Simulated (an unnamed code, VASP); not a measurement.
# Sn: VASP beside the unnamed code, part 4 of 4

One calculation is typed for both programs; each brings its own data sets. How far apart do they land? Of the first pair: The structure shown is the start of the unnamed-code relaxation below; VASP solves that cell, so the two are compared at the walk's first step.

VASP 6.6.1 and the unnamed code.

So far. Step 3 (VASP: single point, PBEsol, start cell, pair 1): The run ends at a pressure of -0.66 GPa, with forces up to 0.075 eV/Å.

## Step 6: VASP: single point, PBEsol, cell relaxed in part, pair 2

Level of this step: PBEsol; plane waves and PAW (Sn_d) (VASP).

The same cell, functional, mesh and smearing now go to VASP, with its own data sets.

Contents of INCAR:

```
SYSTEM = Sn
PREC = Accurate
ENCUT = 500
EDIFF = 1E-06
NELM = 120
ISMEAR = 0
SIGMA = 0.015
LREAL = .FALSE.
ALGO = Normal
GGA = PS
NBANDS = 20
LORBIT = 11
LWAVE = .FALSE.
LCHARG = .FALSE.
ISIF = 2
ISYM = 2
LASPH = .TRUE.
GGA_COMPAT = .FALSE.
KPAR = 2
```

Contents of POSCAR:

```
Sn
1.0
    0.0338982293      3.3011623153      3.2384662810
    3.3011623153      0.0338982293      3.2384662810
    3.3350605446      3.3350605446      0.0000000000
Sn
2
Direct
    0.5016915743      0.5016915743      0.4982484146
    0.7483084257      0.7483084257      0.7517515854
```

Contents of KPOINTS:

```
Points of the shifted mesh
1728
Reciprocal
 0.0416666667  0.0416666667  0.0416666667 1
 0.0416666667  0.0416666667  0.1250000000 1
 0.0416666667  0.0416666667  0.2083333333 1
 0.0416666667  0.0416666667  0.2916666667 1
 0.0416666667  0.0416666667  0.3750000000 1
 0.0416666667  0.0416666667  0.4583333333 1
 0.0416666667  0.0416666667  0.5416666667 1
 0.0416666667  0.0416666667  0.6250000000 1
 0.0416666667  0.0416666667  0.7083333333 1
 0.0416666667  0.0416666667  0.7916666667 1
 0.0416666667  0.0416666667  0.8750000000 1
 0.0416666667  0.0416666667  0.9583333333 1
 0.0416666667  0.1250000000  0.0416666667 1
 0.0416666667  0.1250000000  0.1250000000 1
 0.0416666667  0.1250000000  0.2083333333 1
 0.0416666667  0.1250000000  0.2916666667 1
 0.0416666667  0.1250000000  0.3750000000 1
 0.0416666667  0.1250000000  0.4583333333 1
 0.0416666667  0.1250000000  0.5416666667 1
 0.0416666667  0.1250000000  0.6250000000 1
 0.0416666667  0.1250000000  0.7083333333 1
 0.0416666667  0.1250000000  0.7916666667 1
 0.0416666667  0.1250000000  0.8750000000 1
 0.0416666667  0.1250000000  0.9583333333 1
 0.0416666667  0.2083333333  0.0416666667 1
 0.0416666667  0.2083333333  0.1250000000 1
 0.0416666667  0.2083333333  0.2083333333 1
 0.0416666667  0.2083333333  0.2916666667 1
 0.0416666667  0.2083333333  0.3750000000 1
 0.0416666667  0.2083333333  0.4583333333 1
 0.0416666667  0.2083333333  0.5416666667 1
 0.0416666667  0.2083333333  0.6250000000 1
 0.0416666667  0.2083333333  0.7083333333 1
 0.0416666667  0.2083333333  0.7916666667 1
 0.0416666667  0.2083333333  0.8750000000 1
 0.0416666667  0.2083333333  0.9583333333 1
 0.0416666667  0.2916666667  0.0416666667 1
 0.0416666667  0.2916666667  0.1250000000 1
 0.0416666667  0.2916666667  0.2083333333 1
 0.0416666667  0.2916666667  0.2916666667 1
 0.0416666667  0.2916666667  0.3750000000 1
 0.0416666667  0.2916666667  0.4583333333 1
 0.0416666667  0.2916666667  0.5416666667 1
 0.0416666667  0.2916666667  0.6250000000 1
 0.0416666667  0.2916666667  0.7083333333 1
 0.0416666667  0.2916666667  0.7916666667 1
 0.0416666667  0.2916666667  0.8750000000 1
 0.0416666667  0.2916666667  0.9583333333 1
 0.0416666667  0.3750000000  0.0416666667 1
 0.0416666667  0.3750000000  0.1250000000 1
 0.0416666667  0.3750000000  0.2083333333 1
 0.0416666667  0.3750000000  0.2916666667 1
 0.0416666667  0.3750000000  0.3750000000 1
 0.0416666667  0.3750000000  0.4583333333 1
 0.0416666667  0.3750000000  0.5416666667 1
 0.0416666667  0.3750000000  0.6250000000 1
 0.0416666667  0.3750000000  0.7083333333 1
 0.0416666667  0.3750000000  0.7916666667 1
 0.0416666667  0.3750000000  0.8750000000 1
 0.0416666667  0.3750000000  0.9583333333 1
 0.0416666667  0.4583333333  0.0416666667 1
 0.0416666667  0.4583333333  0.1250000000 1
 0.0416666667  0.4583333333  0.2083333333 1
 0.0416666667  0.4583333333  0.2916666667 1
 0.0416666667  0.4583333333  0.3750000000 1
 0.0416666667  0.4583333333  0.4583333333 1
 0.0416666667  0.4583333333  0.5416666667 1
 0.0416666667  0.4583333333  0.6250000000 1
 0.0416666667  0.4583333333  0.7083333333 1
 0.0416666667  0.4583333333  0.7916666667 1
 0.0416666667  0.4583333333  0.8750000000 1
 0.0416666667  0.4583333333  0.9583333333 1
 0.0416666667  0.5416666667  0.0416666667 1
 0.0416666667  0.5416666667  0.1250000000 1
 0.0416666667  0.5416666667  0.2083333333 1
 0.0416666667  0.5416666667  0.2916666667 1
 0.0416666667  0.5416666667  0.3750000000 1
 0.0416666667  0.5416666667  0.4583333333 1
 0.0416666667  0.5416666667  0.5416666667 1
 0.0416666667  0.5416666667  0.6250000000 1
 0.0416666667  0.5416666667  0.7083333333 1
 0.0416666667  0.5416666667  0.7916666667 1
 0.0416666667  0.5416666667  0.8750000000 1
 0.0416666667  0.5416666667  0.9583333333 1
 0.0416666667  0.6250000000  0.0416666667 1
 0.0416666667  0.6250000000  0.1250000000 1
 0.0416666667  0.6250000000  0.2083333333 1
 0.0416666667  0.6250000000  0.2916666667 1
 0.0416666667  0.6250000000  0.3750000000 1
 0.0416666667  0.6250000000  0.4583333333 1
 0.0416666667  0.6250000000  0.5416666667 1
 0.0416666667  0.6250000000  0.6250000000 1
 0.0416666667  0.6250000000  0.7083333333 1
 0.0416666667  0.6250000000  0.7916666667 1
 0.0416666667  0.6250000000  0.8750000000 1
 0.0416666667  0.6250000000  0.9583333333 1
 0.0416666667  0.7083333333  0.0416666667 1
 0.0416666667  0.7083333333  0.1250000000 1
 0.0416666667  0.7083333333  0.2083333333 1
 0.0416666667  0.7083333333  0.2916666667 1
 0.0416666667  0.7083333333  0.3750000000 1
 0.0416666667  0.7083333333  0.4583333333 1
 0.0416666667  0.7083333333  0.5416666667 1
 0.0416666667  0.7083333333  0.6250000000 1
 0.0416666667  0.7083333333  0.7083333333 1
 0.0416666667  0.7083333333  0.7916666667 1
 0.0416666667  0.7083333333  0.8750000000 1
 0.0416666667  0.7083333333  0.9583333333 1
 0.0416666667  0.7916666667  0.0416666667 1
 0.0416666667  0.7916666667  0.1250000000 1
 0.0416666667  0.7916666667  0.2083333333 1
 0.0416666667  0.7916666667  0.2916666667 1
[... 1390 lines left out ...]
 0.8750000000  0.4583333333  0.1250000000 1
 0.8750000000  0.4583333333  0.2083333333 1
 0.8750000000  0.4583333333  0.2916666667 1
 0.8750000000  0.4583333333  0.3750000000 1
 0.8750000000  0.4583333333  0.4583333333 1
 0.8750000000  0.4583333333  0.5416666667 1
 0.8750000000  0.4583333333  0.6250000000 1
 0.8750000000  0.4583333333  0.7083333333 1
 0.8750000000  0.4583333333  0.7916666667 1
 0.8750000000  0.4583333333  0.8750000000 1
 0.8750000000  0.4583333333  0.9583333333 1
 0.8750000000  0.5416666667  0.0416666667 1
 0.8750000000  0.5416666667  0.1250000000 1
 0.8750000000  0.5416666667  0.2083333333 1
 0.8750000000  0.5416666667  0.2916666667 1
 0.8750000000  0.5416666667  0.3750000000 1
 0.8750000000  0.5416666667  0.4583333333 1
 0.8750000000  0.5416666667  0.5416666667 1
 0.8750000000  0.5416666667  0.6250000000 1
 0.8750000000  0.5416666667  0.7083333333 1
 0.8750000000  0.5416666667  0.7916666667 1
 0.8750000000  0.5416666667  0.8750000000 1
 0.8750000000  0.5416666667  0.9583333333 1
 0.8750000000  0.6250000000  0.0416666667 1
 0.8750000000  0.6250000000  0.1250000000 1
 0.8750000000  0.6250000000  0.2083333333 1
 0.8750000000  0.6250000000  0.2916666667 1
 0.8750000000  0.6250000000  0.3750000000 1
 0.8750000000  0.6250000000  0.4583333333 1
 0.8750000000  0.6250000000  0.5416666667 1
 0.8750000000  0.6250000000  0.6250000000 1
 0.8750000000  0.6250000000  0.7083333333 1
 0.8750000000  0.6250000000  0.7916666667 1
 0.8750000000  0.6250000000  0.8750000000 1
 0.8750000000  0.6250000000  0.9583333333 1
 0.8750000000  0.7083333333  0.0416666667 1
 0.8750000000  0.7083333333  0.1250000000 1
 0.8750000000  0.7083333333  0.2083333333 1
 0.8750000000  0.7083333333  0.2916666667 1
 0.8750000000  0.7083333333  0.3750000000 1
 0.8750000000  0.7083333333  0.4583333333 1
 0.8750000000  0.7083333333  0.5416666667 1
 0.8750000000  0.7083333333  0.6250000000 1
 0.8750000000  0.7083333333  0.7083333333 1
 0.8750000000  0.7083333333  0.7916666667 1
 0.8750000000  0.7083333333  0.8750000000 1
 0.8750000000  0.7083333333  0.9583333333 1
 0.8750000000  0.7916666667  0.0416666667 1
 0.8750000000  0.7916666667  0.1250000000 1
 0.8750000000  0.7916666667  0.2083333333 1
 0.8750000000  0.7916666667  0.2916666667 1
 0.8750000000  0.7916666667  0.3750000000 1
 0.8750000000  0.7916666667  0.4583333333 1
 0.8750000000  0.7916666667  0.5416666667 1
 0.8750000000  0.7916666667  0.6250000000 1
 0.8750000000  0.7916666667  0.7083333333 1
 0.8750000000  0.7916666667  0.7916666667 1
 0.8750000000  0.7916666667  0.8750000000 1
 0.8750000000  0.7916666667  0.9583333333 1
 0.8750000000  0.8750000000  0.0416666667 1
 0.8750000000  0.8750000000  0.1250000000 1
 0.8750000000  0.8750000000  0.2083333333 1
 0.8750000000  0.8750000000  0.2916666667 1
 0.8750000000  0.8750000000  0.3750000000 1
 0.8750000000  0.8750000000  0.4583333333 1
 0.8750000000  0.8750000000  0.5416666667 1
 0.8750000000  0.8750000000  0.6250000000 1
 0.8750000000  0.8750000000  0.7083333333 1
 0.8750000000  0.8750000000  0.7916666667 1
 0.8750000000  0.8750000000  0.8750000000 1
 0.8750000000  0.8750000000  0.9583333333 1
 0.8750000000  0.9583333333  0.0416666667 1
 0.8750000000  0.9583333333  0.1250000000 1
 0.8750000000  0.9583333333  0.2083333333 1
 0.8750000000  0.9583333333  0.2916666667 1
 0.8750000000  0.9583333333  0.3750000000 1
 0.8750000000  0.9583333333  0.4583333333 1
 0.8750000000  0.9583333333  0.5416666667 1
 0.8750000000  0.9583333333  0.6250000000 1
 0.8750000000  0.9583333333  0.7083333333 1
 0.8750000000  0.9583333333  0.7916666667 1
 0.8750000000  0.9583333333  0.8750000000 1
 0.8750000000  0.9583333333  0.9583333333 1
 0.9583333333  0.0416666667  0.0416666667 1
 0.9583333333  0.0416666667  0.1250000000 1
 0.9583333333  0.0416666667  0.2083333333 1
 0.9583333333  0.0416666667  0.2916666667 1
 0.9583333333  0.0416666667  0.3750000000 1
 0.9583333333  0.0416666667  0.4583333333 1
 0.9583333333  0.0416666667  0.5416666667 1
 0.9583333333  0.0416666667  0.6250000000 1
 0.9583333333  0.0416666667  0.7083333333 1
 0.9583333333  0.0416666667  0.7916666667 1
 0.9583333333  0.0416666667  0.8750000000 1
 0.9583333333  0.0416666667  0.9583333333 1
 0.9583333333  0.1250000000  0.0416666667 1
 0.9583333333  0.1250000000  0.1250000000 1
 0.9583333333  0.1250000000  0.2083333333 1
 0.9583333333  0.1250000000  0.2916666667 1
 0.9583333333  0.1250000000  0.3750000000 1
 0.9583333333  0.1250000000  0.4583333333 1
 0.9583333333  0.1250000000  0.5416666667 1
 0.9583333333  0.1250000000  0.6250000000 1
 0.9583333333  0.1250000000  0.7083333333 1
 0.9583333333  0.1250000000  0.7916666667 1
 0.9583333333  0.1250000000  0.8750000000 1
 0.9583333333  0.1250000000  0.9583333333 1
 0.9583333333  0.2083333333  0.0416666667 1
 0.9583333333  0.2083333333  0.1250000000 1
 0.9583333333  0.2083333333  0.2083333333 1
 0.9583333333  0.2083333333  0.2916666667 1
 0.9583333333  0.2083333333  0.3750000000 1
 0.9583333333  0.2083333333  0.4583333333 1
 0.9583333333  0.2083333333  0.5416666667 1
 0.9583333333  0.2083333333  0.6250000000 1
 0.9583333333  0.2083333333  0.7083333333 1
 0.9583333333  0.2083333333  0.7916666667 1
 0.9583333333  0.2083333333  0.8750000000 1
 0.9583333333  0.2083333333  0.9583333333 1
 0.9583333333  0.2916666667  0.0416666667 1
 0.9583333333  0.2916666667  0.1250000000 1
 0.9583333333  0.2916666667  0.2083333333 1
 0.9583333333  0.2916666667  0.2916666667 1
 0.9583333333  0.2916666667  0.3750000000 1
 0.9583333333  0.2916666667  0.4583333333 1
 0.9583333333  0.2916666667  0.5416666667 1
 0.9583333333  0.2916666667  0.6250000000 1
 0.9583333333  0.2916666667  0.7083333333 1
 0.9583333333  0.2916666667  0.7916666667 1
 0.9583333333  0.2916666667  0.8750000000 1
 0.9583333333  0.2916666667  0.9583333333 1
 0.9583333333  0.3750000000  0.0416666667 1
 0.9583333333  0.3750000000  0.1250000000 1
 0.9583333333  0.3750000000  0.2083333333 1
 0.9583333333  0.3750000000  0.2916666667 1
 0.9583333333  0.3750000000  0.3750000000 1
 0.9583333333  0.3750000000  0.4583333333 1
 0.9583333333  0.3750000000  0.5416666667 1
 0.9583333333  0.3750000000  0.6250000000 1
 0.9583333333  0.3750000000  0.7083333333 1
 0.9583333333  0.3750000000  0.7916666667 1
 0.9583333333  0.3750000000  0.8750000000 1
 0.9583333333  0.3750000000  0.9583333333 1
 0.9583333333  0.4583333333  0.0416666667 1
 0.9583333333  0.4583333333  0.1250000000 1
 0.9583333333  0.4583333333  0.2083333333 1
 0.9583333333  0.4583333333  0.2916666667 1
 0.9583333333  0.4583333333  0.3750000000 1
 0.9583333333  0.4583333333  0.4583333333 1
 0.9583333333  0.4583333333  0.5416666667 1
 0.9583333333  0.4583333333  0.6250000000 1
 0.9583333333  0.4583333333  0.7083333333 1
 0.9583333333  0.4583333333  0.7916666667 1
 0.9583333333  0.4583333333  0.8750000000 1
 0.9583333333  0.4583333333  0.9583333333 1
 0.9583333333  0.5416666667  0.0416666667 1
 0.9583333333  0.5416666667  0.1250000000 1
 0.9583333333  0.5416666667  0.2083333333 1
 0.9583333333  0.5416666667  0.2916666667 1
 0.9583333333  0.5416666667  0.3750000000 1
 0.9583333333  0.5416666667  0.4583333333 1
 0.9583333333  0.5416666667  0.5416666667 1
 0.9583333333  0.5416666667  0.6250000000 1
 0.9583333333  0.5416666667  0.7083333333 1
 0.9583333333  0.5416666667  0.7916666667 1
 0.9583333333  0.5416666667  0.8750000000 1
 0.9583333333  0.5416666667  0.9583333333 1
 0.9583333333  0.6250000000  0.0416666667 1
 0.9583333333  0.6250000000  0.1250000000 1
 0.9583333333  0.6250000000  0.2083333333 1
 0.9583333333  0.6250000000  0.2916666667 1
 0.9583333333  0.6250000000  0.3750000000 1
 0.9583333333  0.6250000000  0.4583333333 1
 0.9583333333  0.6250000000  0.5416666667 1
 0.9583333333  0.6250000000  0.6250000000 1
 0.9583333333  0.6250000000  0.7083333333 1
 0.9583333333  0.6250000000  0.7916666667 1
 0.9583333333  0.6250000000  0.8750000000 1
 0.9583333333  0.6250000000  0.9583333333 1
 0.9583333333  0.7083333333  0.0416666667 1
 0.9583333333  0.7083333333  0.1250000000 1
 0.9583333333  0.7083333333  0.2083333333 1
 0.9583333333  0.7083333333  0.2916666667 1
 0.9583333333  0.7083333333  0.3750000000 1
 0.9583333333  0.7083333333  0.4583333333 1
 0.9583333333  0.7083333333  0.5416666667 1
 0.9583333333  0.7083333333  0.6250000000 1
 0.9583333333  0.7083333333  0.7083333333 1
 0.9583333333  0.7083333333  0.7916666667 1
 0.9583333333  0.7083333333  0.8750000000 1
 0.9583333333  0.7083333333  0.9583333333 1
 0.9583333333  0.7916666667  0.0416666667 1
 0.9583333333  0.7916666667  0.1250000000 1
 0.9583333333  0.7916666667  0.2083333333 1
 0.9583333333  0.7916666667  0.2916666667 1
 0.9583333333  0.7916666667  0.3750000000 1
 0.9583333333  0.7916666667  0.4583333333 1
 0.9583333333  0.7916666667  0.5416666667 1
 0.9583333333  0.7916666667  0.6250000000 1
 0.9583333333  0.7916666667  0.7083333333 1
 0.9583333333  0.7916666667  0.7916666667 1
 0.9583333333  0.7916666667  0.8750000000 1
 0.9583333333  0.7916666667  0.9583333333 1
 0.9583333333  0.8750000000  0.0416666667 1
 0.9583333333  0.8750000000  0.1250000000 1
 0.9583333333  0.8750000000  0.2083333333 1
 0.9583333333  0.8750000000  0.2916666667 1
 0.9583333333  0.8750000000  0.3750000000 1
 0.9583333333  0.8750000000  0.4583333333 1
 0.9583333333  0.8750000000  0.5416666667 1
 0.9583333333  0.8750000000  0.6250000000 1
 0.9583333333  0.8750000000  0.7083333333 1
 0.9583333333  0.8750000000  0.7916666667 1
 0.9583333333  0.8750000000  0.8750000000 1
 0.9583333333  0.8750000000  0.9583333333 1
 0.9583333333  0.9583333333  0.0416666667 1
 0.9583333333  0.9583333333  0.1250000000 1
 0.9583333333  0.9583333333  0.2083333333 1
 0.9583333333  0.9583333333  0.2916666667 1
 0.9583333333  0.9583333333  0.3750000000 1
 0.9583333333  0.9583333333  0.4583333333 1
 0.9583333333  0.9583333333  0.5416666667 1
 0.9583333333  0.9583333333  0.6250000000 1
 0.9583333333  0.9583333333  0.7083333333 1
 0.9583333333  0.9583333333  0.7916666667 1
 0.9583333333  0.9583333333  0.8750000000 1
 0.9583333333  0.9583333333  0.9583333333 1
```

Potentials, in the order of the species: Sn_d (PBE family, release 64).

Command:

```bash
$ mpirun -np 2 vasp_std
```

Output:

```text
[banner, memory and clock lines left out]
running    2 mpi-ranks, on    1 nodes
[...]
[... a notice as in an earlier step ...]

 LDA part: xc-table for (Slater+PW92), standard interpolation
 POSCAR, INCAR and KPOINTS ok, starting setup
[...]
entering main loop
       N       E                     dE             d eps       ncg     rms          rms(c)
DAV:   1     0.220535484508E+03    0.22054E+03   -0.14754E+04 69548   0.197E+03
DAV:   2     0.147171575209E+02   -0.20582E+03   -0.20207E+03 69332   0.438E+02
DAV:   3    -0.781106399492E+01   -0.22528E+02   -0.22388E+02 79204   0.142E+02
DAV:   4    -0.853166605734E+01   -0.72060E+00   -0.72026E+00 78428   0.286E+01
[...]
DAV:  10    -0.846029705276E+01   -0.16875E-04   -0.26524E-05 81800   0.464E-02    0.512E-03
DAV:  11    -0.846029909084E+01   -0.20381E-05   -0.35344E-06 60536   0.127E-02    0.134E-03
DAV:  12    -0.846029907627E+01    0.14569E-07   -0.40179E-07 50396   0.764E-03
   1 F= -.84602991E+01 E0= -.84602812E+01  d E =-.356965E-04
```

From OUTCAR (step 6):

```text
  Total       -0.2824517     -0.2824517     -0.0244651     -0.2594572     -0.0089016     -0.0089017
  in kB       -6.4120581     -6.4120581     -0.5553918     -5.8900489     -0.2020802     -0.2020816
  external PRESSURE =      -4.4598360 kB  Pullay stress =       0.0000000 kB

 POSITION                                       TOTAL-FORCE (eV/Angst)
 -----------------------------------------------------------------------------------
      3.33486      3.33486      3.24942        -0.000048     -0.000048     -0.001616
      5.00279      5.00279      4.84674         0.000048      0.000048      0.001616
 -----------------------------------------------------------------------------------
    total drift:                               -0.000000     -0.000000     -0.000000

  FREE ENERGIE OF THE ION-ELECTRON SYSTEM (eV)
  ---------------------------------------------------
  free  energy   TOTEN  =        -8.4602990763 eV

  energy  without entropy=       -8.4602633798  energy(sigma->0) =       -8.46028123

[... 1 part as in an earlier step ...]

[... 2 further parts left out ...]
[key lines of the parts left out:]
E-fermi :   5.1726
```

The run ends at a pressure of -0.45 GPa, with forces up to 0.0016 eV/Å.

## Step 7: Differences

What differs besides the data sets and the points named for the pairs above, as far as they apply: the cutoff is 420 eV in the unnamed code and 500 eV in VASP; the unnamed code's pressure holds a Pulay correction, VASP's none. Total energies have different zeros and are not compared.

The two programs side by side:

```csv
quantity,unnamed code,VASP,difference
pressure (GPa),-0.39,-0.45,+0.05
```

## Step 8: Summary of results

```yaml
r_m_s_force_difference_single_point_pbesol_start_cell_pair_1: 0.63 meV/Å
difference_in_pressure_single_point_pbesol_cell_relaxed_in_part_pair_2: 0.055 GPa
```

The difference in pressure is 0.055 GPa (single point, PBEsol, cell relaxed in part, pair 2), within the 1 GPa picked in this series as the mark of a large difference. Such differences can come from data sets, numerical settings and the points named under the comparisons, not from the functional's error against experiment.

[Lines on the potential files, build, host, timing and source positions are cut from VASP's logs without a mark.]

[Logs are printed without paths, hosts, clocks, repeated set-up lines and the standing remarks that a program may print on its own settings, such as how far it seeks lower states.]

[Hosts, paths, dates, database ids (printed as entryN), source tags and the programs' standing remarks are cut or masked in the printed files.]

[VASP runs that did not converge can be left out without a line of their own.]
